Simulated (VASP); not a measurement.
Crystal: Sc2C.

```
Sc C
1.0
     3.33284    0.00000    0.00000
    -1.66642    2.88632    0.00000
     0.00000    0.00000    5.64987
Sc C
2 1
Direct
  0.66667 0.33333 0.71756
  0.33333 0.66667 0.28244
  0.00000 0.00000 0.50000
```

The cell comes from a database or a generator and needn't be the stable form of this composition.

```yaml
Program: VASP 6.6.1
Task: relaxation of cell and atoms
Functional: PBE
Dispersion: D3(BJ)
Potentials_or_basis: VASP PAW PBE potentials, release 64 (Sc_sv, C)
Cutoff: 600 eV
k_mesh: 15 × 15 × 8
Occupations: gaussian, width 0.1 eV
Spin: no spin polarisation
```

At the start: pressure -3.0 GPa; volume 18.12 Å³/atom.

Question: How do energy, volume and symmetry change on relaxing?

Answer: Over 8 steps the energy falls by 6.7 meV/atom and the volume is 17.41 Å³/atom (-3.9 %); space group P-3m1 (No. 164, to 0.05 Å).

The path:
```csv
step,energy change (eV),largest force (eV/Å),pressure (GPa),volume (Å³)
1,0.0000,0.0002,-2.96,54.35
2,-0.0076,0.4455,2.29,51.76
3,-0.0150,0.2554,0.04,52.80
4,-0.0187,0.0819,-0.06,52.52
5,-0.0190,0.0253,-0.07,52.43
6,-0.0200,0.0091,-0.02,52.30
7,-0.0202,0.0014,0.01,52.25
8,-0.0202,0.0047,-0.01,52.23
```

Final structure:
```yaml
crystal:
  lattice:
    - [3.29024, 0.00000, 0.00000]
    - [-1.64512, 2.84943, 0.00000]
    - [0.00000, 0.00000, 5.57076]
  atoms:
    - { symbol: Sc, position: [0.66667, 0.33333, 0.72135] }
    - { symbol: Sc, position: [0.33333, 0.66667, 0.27865] }
    - { symbol: C, position: [0.00000, 0.00000, 0.50000] }
```

Time and hardware: the PBE+D3(BJ) cell relaxation behind this (3 atoms in its input) took 16 min of wall time on one MPI rank of Intel Xeon Platinum 8375C (Ice Lake). Command: `mpirun -np 1 vasp_std > vasp.out`. The host was shared with other jobs.
